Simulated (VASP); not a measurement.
Here is a VASP 6.6.1 calculation.

Contents of POSCAR:

```
BiClO
1.0
    3.8855100000      0.0000000000      0.0000000000
    0.0000000000      3.8855100000      0.0000000000
    0.0000000000      0.0000000000      7.3489000000
Bi Cl O
2 2 2
Direct
    0.0000000000      0.5000000000      0.6709600000
    0.5000000000      0.0000000000      0.3290400000
    0.5000000000      0.0000000000      0.8528000000
    0.0000000000      0.5000000000      0.1472000000
    0.5000000000      0.5000000000      0.5000000000
    0.0000000000      0.0000000000      0.5000000000
```

INCAR.step1

```
  PREC = Accurate
  ENCUT = 520
  EDIFF = 1E-6
  ISMEAR = 0
  SIGMA = 0.02
  LREAL = False
  LASPH = True
  NELM = 80
  ALGO = Fast
  ISIF = 2
  LWAVE = False
  LCHARG = True
  GGA = PS
  NBANDS = 37
  KPAR = 2
```

File KPOINTS.step1:

```
Automatic mesh
0
Gamma
  8 8 4
```

File INCAR.step2:

```
  PREC = Accurate
  ENCUT = 520
  EDIFF = 1E-6
  ISMEAR = 0
  SIGMA = 0.05
  LREAL = False
  LASPH = True
  NELM = 80
  ALGO = Fast
  ISIF = 2
  LWAVE = False
  LCHARG = False
  GGA = PS
  NBANDS = 37
  ICHARG = 11
  KPAR = 2
```

KPOINTS.step2

```
path GXMGZRAZ,XR,MA
15
line-mode
reciprocal
 0.0000000000  0.0000000000  0.0000000000  G
 0.0000000000  0.5000000000  0.0000000000  X

 0.0000000000  0.5000000000  0.0000000000  X
 0.5000000000  0.5000000000  0.0000000000  M

 0.5000000000  0.5000000000  0.0000000000  M
 0.0000000000  0.0000000000  0.0000000000  G

 0.0000000000  0.0000000000  0.0000000000  G
 0.0000000000  0.0000000000  0.5000000000  Z

 0.0000000000  0.0000000000  0.5000000000  Z
 0.0000000000  0.5000000000  0.5000000000  R

 0.0000000000  0.5000000000  0.5000000000  R
 0.5000000000  0.5000000000  0.5000000000  A

 0.5000000000  0.5000000000  0.5000000000  A
 0.0000000000  0.0000000000  0.5000000000  Z

 0.0000000000  0.5000000000  0.0000000000  X
 0.0000000000  0.5000000000  0.5000000000  R

 0.5000000000  0.5000000000  0.0000000000  M
 0.5000000000  0.5000000000  0.5000000000  A
```

Potentials or basis: VASP PAW PBE potentials, release 64 (Bi_d, Cl, O).

Command:

```sh
$ cat potpaw_PBE.64/Bi_d/POTCAR potpaw_PBE.64/Cl/POTCAR potpaw_PBE.64/O/POTCAR > POTCAR
$ cp INCAR.step1 INCAR
$ cp KPOINTS.step1 KPOINTS
$ mpirun -np 2 vasp_std > vasp.out
$ cp INCAR.step2 INCAR
$ cp KPOINTS.step2 KPOINTS
$ mpirun -np 2 vasp_std > vasp.out
```

Problem. Estimate the band gap along the path.

Solution. 2.52 eV, indirect (least direct gap 2.91 eV).

Problem. Estimate the band gap on the k mesh.

Solution. 2.53 eV, indirect (least direct gap 2.91 eV).

Levels at the corners of the path, in eV from the valence-band top:
```csv
point,band 25,band 26,band 27,band 28,band 29,band 30,band 31,band 32
Γ,-1.07,-1.07,-1.00,-0.79,3.02,3.73,5.29,5.29
X,-0.93,-0.93,-0.09,-0.09,4.54,4.54,5.19,5.19
X,-0.93,-0.93,-0.09,-0.09,4.54,4.54,5.19,5.19
M,-0.73,-0.73,-0.66,-0.66,4.04,4.04,5.80,5.80
M,-0.73,-0.73,-0.66,-0.66,4.04,4.04,5.80,5.80
Γ,-1.07,-1.07,-1.00,-0.79,3.02,3.73,5.29,5.29
Γ,-1.07,-1.07,-1.00,-0.79,3.02,3.73,5.29,5.29
Z,-0.80,-0.80,-0.40,-0.39,2.52,2.90,5.30,5.30
Z,-0.80,-0.80,-0.40,-0.39,2.52,2.90,5.30,5.30
R,-0.72,-0.72,-0.09,-0.09,4.34,4.34,5.27,5.27
R,-0.72,-0.72,-0.09,-0.09,4.34,4.34,5.27,5.27
A,-1.43,-1.43,-0.66,-0.66,4.45,4.45,6.03,6.03
A,-1.43,-1.43,-0.66,-0.66,4.45,4.45,6.03,6.03
Z,-0.80,-0.80,-0.40,-0.39,2.52,2.90,5.30,5.30
X,-0.93,-0.93,-0.09,-0.09,4.54,4.54,5.19,5.19
R,-0.72,-0.72,-0.09,-0.09,4.34,4.34,5.27,5.27
M,-0.73,-0.73,-0.66,-0.66,4.04,4.04,5.80,5.80
A,-1.43,-1.43,-0.66,-0.66,4.45,4.45,6.03,6.03
```

Caveat: the log is that of the step along the path at fixed density, whose energy, stress, charges and moments have no meaning; spin-orbit coupling is left out, which as a rule narrows the gap of such compounds by several tenths of an eV. A hybrid or GW would open this gap; PBEsol tends to underestimate it.

Timing: the PBEsol band structure behind this (6 atoms in its input) needed 4.3 min (wall time) on 2 MPI ranks of Intel Xeon Platinum 8488C (Sapphire Rapids). The host was shared with other jobs.
